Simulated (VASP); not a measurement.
# ZrIr2 (Fd-3m) in VASP: notebook

ZrIr2 is run at these levels: r2SCAN; tasks: single point.

All numbers are computed with VASP 6.6.1; they aren't measurements. Logs are shortened: lines on timing, memory, paths and dates and some standing lists are left out, and cuts for length are marked.

### 1 The cell of the first run

It takes space group Fd-3m (No. 227, cubic). The conventional cell has a = 7.234 Å, b = 7.234 Å, c = 7.234 Å, α = 90.00°, β = 90.00°, γ = 90.00°. Within 3.9 Å of Zr (site symmetry -43m) lie 12 Ir at 3.00 Å and 4 Zr at 3.13 Å. Within 3.4 Å of Ir (site symmetry -3m) lie 6 Ir at 2.56 Å and 6 Zr at 3.00 Å.

### 2 Single point, r2SCAN (15.77 Å³/atom)

File POSCAR:

```
ZrIr2
1.0
    0.0000000000      3.6169292734      3.6169292734
    3.6169292734      0.0000000000      3.6169292734
    3.6169292734      3.6169292734      0.0000000000
Zr Ir
2 4
Direct
    0.5000000000      0.5000000000      0.5000000000
    0.7500000000      0.7500000000      0.7500000000
    0.1250000000      0.1250000000      0.1250000000
    0.6250000000      0.1250000000      0.1250000000
    0.1250000000      0.1250000000      0.6250000000
    0.1250000000      0.6250000000      0.1250000000
```

File INCAR.step1:

```
SYSTEM = ZrIr2
  PREC = Accurate
  ENCUT = 520
  ISMEAR = 0
  SIGMA = 0.1
  LREAL = .FALSE.
  LASPH = .TRUE.
  NELM = 60
  NBANDS = 39
  GGA = PE
  ALGO = Normal
  EDIFF = 1E-4
  LWAVE = .TRUE.
  LCHARG = .FALSE.
```

File INCAR.step2:

```
SYSTEM = ZrIr2
  PREC = Accurate
  ENCUT = 520
  EDIFF = 1E-6
  ISMEAR = 0
  SIGMA = 0.1
  LREAL = .FALSE.
  LASPH = .TRUE.
  NELM = 60
  ALGO = Normal
  ISIF = 2
  LWAVE = .FALSE.
  LCHARG = .FALSE.
  METAGGA = R2SCAN
  LMIXTAU = .TRUE.
  NBANDS = 39
  ISTART = 1
```

File KPOINTS:

```
regular mesh
0
G
  8 8 8
  0 0 0
```

Potentials or basis: VASP PAW PBE potentials, release 64 (Zr_sv, Ir).

Run with:

```sh
cat potpaw_PBE.64/Zr_sv/POTCAR potpaw_PBE.64/Ir/POTCAR > POTCAR
cp INCAR.step1 INCAR
mpirun -np 1 vasp_std > vasp.out
cp INCAR.step2 INCAR
mpirun -np 1 vasp_std > vasp.out
```

OUTCAR:

```text
SYSTEM = ZrIr2
   PREC = Accurate
   ENCUT = 520
   EDIFF = 1E-6
   ISMEAR = 0
   LREAL = .FALSE.
   LASPH = .TRUE.
   NELM = 60
   ISIF = 2
   METAGGA = R2SCAN
   ISTART = 1

 ion  position               nearest neighbor table
   1  0.500  0.500  0.500-   3 3.00   5 3.00   6 3.00   3 3.00   4 3.00   5 3.00   3 3.00   4 3.00
                             6 3.00   4 3.00   5 3.00   6 3.00   2 3.13   2 3.13   2 3.13   2 3.13
   2  0.750  0.750  0.750-   4 3.00   5 3.00   6 3.00   3 3.00   4 3.00   6 3.00   3 3.00   4 3.00
                             5 3.00   3 3.00   5 3.00   6 3.00   1 3.13   1 3.13   1 3.13   1 3.13
   3  0.125  0.125  0.125-   4 2.56   5 2.56   6 2.56   5 2.56   6 2.56   4 2.56   1 3.00   2 3.00
                             1 3.00   2 3.00   1 3.00   2 3.00
   4  0.625  0.125  0.125-   3 2.56   5 2.56   6 2.56   3 2.56   5 2.56   6 2.56   2 3.00   1 3.00
                             1 3.00   2 3.00   2 3.00   1 3.00
   5  0.125  0.125  0.625-   3 2.56   3 2.56   4 2.56   6 2.56   6 2.56   4 2.56   1 3.00   2 3.00
                             1 3.00   2 3.00   1 3.00   2 3.00
   6  0.125  0.625  0.125-   3 2.56   5 2.56   3 2.56   4 2.56   5 2.56   4 2.56   2 3.00   1 3.00
                             2 3.00   2 3.00   1 3.00   1 3.00

  LATTYP: Found a face centered cubic cell.
 ALAT       =     7.2338585468

  Lattice vectors:

 A1 = (   0.0000000000,   3.6169292734,   3.6169292734)
 A2 = (   3.6169292734,   0.0000000000,   3.6169292734)
 A3 = (   3.6169292734,   3.6169292734,   0.0000000000)

Analysis of symmetry for initial positions (statically):
=====================================================================
 Subroutine PRICEL returns:
 Original cell was already a primitive cell.

 Routine SETGRP: Setting up the symmetry group for a
 face centered cubic supercell.

 Subroutine GETGRP returns: Found 48 space group operations
 (whereof 24 operations were pure point group operations)
 out of a pool of 48 trial point group operations.

The static configuration has the point symmetry T_d .
 The point group associated with its full space group is O_h .

Analysis of symmetry for dynamics (positions and initial velocities):
=====================================================================
 Subroutine PRICEL returns:
 Original cell was already a primitive cell.

 Routine SETGRP: Setting up the symmetry group for a
 face centered cubic supercell.

 Subroutine GETGRP returns: Found 48 space group operations
 (whereof 24 operations were pure point group operations)
 out of a pool of 48 trial point group operations.

The dynamic configuration has the point symmetry T_d .
 The point group associated with its full space group is O_h .

 Subroutine INISYM returns: Found 48 space group operations
 (whereof 24 operations are pure point group operations),
 and found     1 'primitive' translations

----------------------------------------------------------------------------------------

                                     Primitive cell

  volume of cell :      94.6346

  direct lattice vectors                    reciprocal lattice vectors
     0.000000000  3.616929273  3.616929273    -0.138238810  0.138238810  0.138238810
     3.616929273  0.000000000  3.616929273     0.138238810 -0.138238810  0.138238810
     3.616929273  3.616929273  0.000000000     0.138238810  0.138238810 -0.138238810

  length of vectors
     5.115110433  5.115110433  5.115110433     0.239436643  0.239436643  0.239436643

  position of ions in fractional coordinates (direct lattice)
     0.500000000  0.500000000  0.500000000
     0.750000000  0.750000000  0.750000000
     0.125000000  0.125000000  0.125000000
     0.625000000  0.125000000  0.125000000
     0.125000000  0.125000000  0.625000000
     0.125000000  0.625000000  0.125000000

  ion indices of the primitive-cell ions
   primitive index   ion index
                 1           1
                 2           2
                 3           3
                 4           4
                 5           5
                 6           6

----------------------------------------------------------------------------------------

 KPOINTS: regular mesh

Automatic generation of k-mesh.
 Grid dimensions read from file:
 generate k-points for:    8    8    8

 Generating k-lattice:

  Cartesian coordinates                     Fractional coordinates (reciprocal lattice)
    -0.017279851  0.017279851  0.017279851     0.125000000  0.000000000  0.000000000
     0.017279851 -0.017279851  0.017279851     0.000000000  0.125000000  0.000000000
     0.017279851  0.017279851 -0.017279851     0.000000000  0.000000000  0.125000000

  Length of vectors
     0.029929580  0.029929580  0.029929580

  Shift w.r.t. Gamma in fractional coordinates (k-lattice)
     0.000000000  0.000000000  0.000000000

 Subroutine IBZKPT returns following result:
 ===========================================

 Found     29 irreducible k-points:

 Following reciprocal coordinates:
            Coordinates               Weight
  0.000000  0.000000  0.000000      1.000000
  0.125000  0.000000  0.000000      8.000000
  0.250000  0.000000  0.000000      8.000000
  0.375000  0.000000  0.000000      8.000000
  0.500000  0.000000  0.000000      4.000000
  0.125000  0.125000  0.000000      6.000000
[... 16 lines left out ...]
  0.500000  0.250000  0.125000     48.000000
 -0.375000  0.250000  0.125000     24.000000
 [... further k-points ...]
   k-points           NKPTS =     29   k-points in BZ     NKDIM =     29   number of bands    NBANDS=     39
   number of dos      NEDOS =    301   number of ions     NIONS =      6
   total plane-waves  NPLWV =  64000
   dimension x,y,z NGX =    40 NGY =   40 NGZ =   40
   dimension x,y,z NGXF=    80 NGYF=   80 NGZF=   80
   ions per type =               2   4
   NGX,Y,Z   is equivalent  to a cutoff of  13.00, 13.00, 13.00 a.u.
   NGXF,Y,Z  is equivalent  to a cutoff of  26.00, 26.00, 26.00 a.u.
 SYSTEM =  ZrIr2
   PREC   = accura    normal or accurate (medium, high low for compatibility)
   ISTART =      1    job   : 0-new  1-cont  2-samecut
   ICHARG =      0    charge: 1-file 2-atom 10-const
   ISPIN  =      1    spin polarized calculation?
   LNONCOLLINEAR =      F non collinear calculations
   LSORBIT =      F    spin-orbit coupling
   LASPH  =      T    aspherical Exc in radial PAW
   ENCUT  =  520.0 eV  38.22 Ry    6.18 a.u.   9.51  9.51  9.51*2*pi/ulx,y,z
   NELM   =     60;   NELMIN=  2; NELMDL=  0     # of ELM steps
   EDIFF  = 0.1E-05   stopping-criterion for ELM
   LREAL  =      F    real-space projection
   EDIFFG = 0.1E-04   stopping-criterion for IOM
   NSW    =      0    number of steps for IOM
   IBRION =     -1    ionic relax: 0-MD 1-quasi-New 2-CG
   NFREE  =      0    steps in history (QN), initial steepest desc. (CG)
   ISIF   =      2    stress and relaxation
   ISYM   =      2    0-nonsym 1-usesym 2-fastsym
   POTIM  = 0.5000    time-step for ionic-motion
   TEBEG  =    0.0;   TEEND  =   0.0 temperature during run
   PSTRESS=    0.0 pullay stress
   NELECT =      60.0000    total number of electrons
   NUPDOWN=      -1.0000    fix difference up-down
   EMIN   =  10.00;   EMAX   =-10.00  energy-range for DOS
   EFERMI =   0.00;   METHOD = LEGACY
   ISMEAR =     0;   SIGMA  =   0.10  broadening in eV -4-tet -1-fermi 0-gaus
   EFERMI_NEDOS =   21; number of points for ismear=-14 and -15
   IALGO  =     38    algorithm
   IMIX   =      4    mixing-type and parameters
     AMIX     =   0.40;   BMIX     =  1.00
     AMIX_MAG =   1.60;   BMIX_MAG =  1.00
  volume/ion in A,a.u.               =      15.77       106.44
  Fermi-wavevector in a.u.,A,eV,Ry     =   1.406399  2.657709 26.911757  1.977958
  Thomas-Fermi vector in A             =   2.528763
   LORBIT       =      0    0 simple, 1 ext, 2 COOP (PROOUT), +10 PAW based schemes
   METAGGA = R2SCAN    functional components
   LHFCALC =     F    Hartree Fock is set to
   AEXX    =    0.0000 exact exchange contribution
   IVDW    =     0    specifies the selected vdW correction
   LEPSILON=     F    determine dielectric tensor
   LRPA    =     F    only Hartree local field effects (RPA)
 non-spin polarized calculation
 Gauss-broadening in eV      SIGMA  =   0.10
  energy-cutoff  :      520.00
  volume of cell :       94.63
 maximum number of plane-waves:      2637
 NGX is ok and might be reduce to    40
   NGX = 19   NGY = 19   NGZ = 19

 number of electron      60.0000002 magnetization

 Free energy of the ion-electron system (eV)
  ---------------------------------------------------
  ext. energy  EPLUGINS =         0.00000000
  ---------------------------------------------------
  free energy    TOTEN  =      -259.15943351 eV

  energy without entropy =     -259.12869056  energy(sigma->0) =     -259.14406203

 E-fermi :  10.8943     XC(G=0): -14.3535

 val. band max:       10.8882677295   @ k =  -0.3750   0.3750   0.1250
 cond. band min:      10.9086962145   @ k =   0.3750   0.2500   0.0000
 fundamental gap:      0.0204284850
 Fermi energy:        10.8943483054

 k-point     1 :       0.0000    0.0000    0.0000
  band No.  band energies     occupation
      1     -40.1389      2.00000
      2     -40.0104      2.00000
      3     -17.6277      2.00000
      4     -17.6277      2.00000
      5     -17.6277      2.00000
      6     -17.2853      2.00000
[... 31 lines left out ...]
     38      13.5197      0.00000
     39      15.2515      0.00000

 k-point     2 :       0.1250    0.0000    0.0000
  band No.  band energies     occupation
      1     -40.1350      2.00000
      2     -40.0141      2.00000
      3     -17.6316      2.00000
      4     -17.6316      2.00000
      5     -17.6234      2.00000
      6     -17.2923      2.00000
[... 31 lines left out ...]
     38      13.5196      0.00000
     39      15.1096      0.00000

 k-point     3 :       0.2500    0.0000    0.0000
  band No.  band energies     occupation
      1     -40.1248      2.00000
      2     -40.0240      2.00000
      3     -17.6406      2.00000
      4     -17.6406      2.00000
      5     -17.6206      2.00000
      6     -17.3011      2.00000
[... 31 lines left out ...]
     38      14.0724      0.00000
     39      14.9212      0.00000

 k-point     4 :       0.3750    0.0000    0.0000
  band No.  band energies     occupation
      1     -40.1121      2.00000
      2     -40.0364      2.00000
      3     -17.6489      2.00000
      4     -17.6489      2.00000
      5     -17.6290      2.00000
      6     -17.2979      2.00000
[... 31 lines left out ...]
     38      13.6315      0.00000
     39      15.0493      0.00000
[... 754 lines left out ...]
     38      14.4135      0.00000
     39      14.7930      0.00000

 k-point    23 :       0.5000    0.2500    0.1250
  band No.  band energies     occupation
      1     -40.1033      2.00000
      2     -40.0451      2.00000
      3     -17.6938      2.00000
      4     -17.6639      2.00000
      5     -17.5556      2.00000
      6     -17.3606      2.00000
[... 31 lines left out ...]
     38      14.1411      0.00000
     39      14.5638      0.00000

 k-point    24 :      -0.3750    0.2500    0.1250
  band No.  band energies     occupation
      1     -40.0962      2.00000
      2     -40.0520      2.00000
      3     -17.7022      2.00000
      4     -17.6680      2.00000
      5     -17.5502      2.00000
      6     -17.3648      2.00000
[... 31 lines left out ...]
     38      13.7953      0.00000
     39      14.5536      0.00000

 [... further k-points ...]
[... 5 lines left out ...]
  --------------------------------------------------------------------------------------
  -------------------------------------------------------------------------------------
  Total       12.0038279     12.0038279     12.0038279     -0.0000000     -0.0000000      0.0000000
  in kB      203.2264818    203.2264818    203.2264818     -0.0000000     -0.0000000      0.0000000
  external PRESSURE =     203.2264818 kB  Pullay stress =       0.0000000 kB

 VOLUME and BASIS-vectors are now :
 -----------------------------------------------------------------------------
  energy-cutoff  :      520.00
  volume of cell :       94.63
      direct lattice vectors                 reciprocal lattice vectors
     0.000000000  3.616929273  3.616929273    -0.138238810  0.138238810  0.138238810
     3.616929273  0.000000000  3.616929273     0.138238810 -0.138238810  0.138238810
     3.616929273  3.616929273  0.000000000     0.138238810  0.138238810 -0.138238810

 POSITION                                       TOTAL-FORCE (eV/Angst)
 -----------------------------------------------------------------------------------
      3.61693      3.61693      3.61693         0.000000      0.000000      0.000000
      5.42539      5.42539      5.42539        -0.000000     -0.000000     -0.000000
      0.90423      0.90423      0.90423         0.000000     -0.000000     -0.000000
      0.90423      2.71270      2.71270         0.000000     -0.000000     -0.000000
      2.71270      2.71270      0.90423         0.000000     -0.000000     -0.000000
      2.71270      0.90423      2.71270         0.000000     -0.000000     -0.000000
 -----------------------------------------------------------------------------------
    total drift:                               -0.000000     -0.000000      0.000000

  FREE ENERGIE OF THE ION-ELECTRON SYSTEM (eV)
  ---------------------------------------------------
  free  energy   TOTEN  =      -259.1594335092 eV

  energy  without entropy=     -259.1286905579  energy(sigma->0) =     -259.14406203
```

Run time: 3.7 min. Hardware: 1 thread of Intel Xeon 6975P-C (Granite Rapids), shared host; peak memory 0.31 GiB.

What came out:

```yaml
Free_energy: -259.1594 eV
Pressure: 20.3 GPa
Band_gap_on_the_k_mesh: zero (bands 30 and 31 overlap by 1.37 eV)
```

Caveat: the cell stands under pressure; the PAW data sets were made with another functional, which shifts forces and pressure a little; spin-orbit coupling is left out, which moves the levels of the heavy elements.

(Continued in part 2 of 2.)
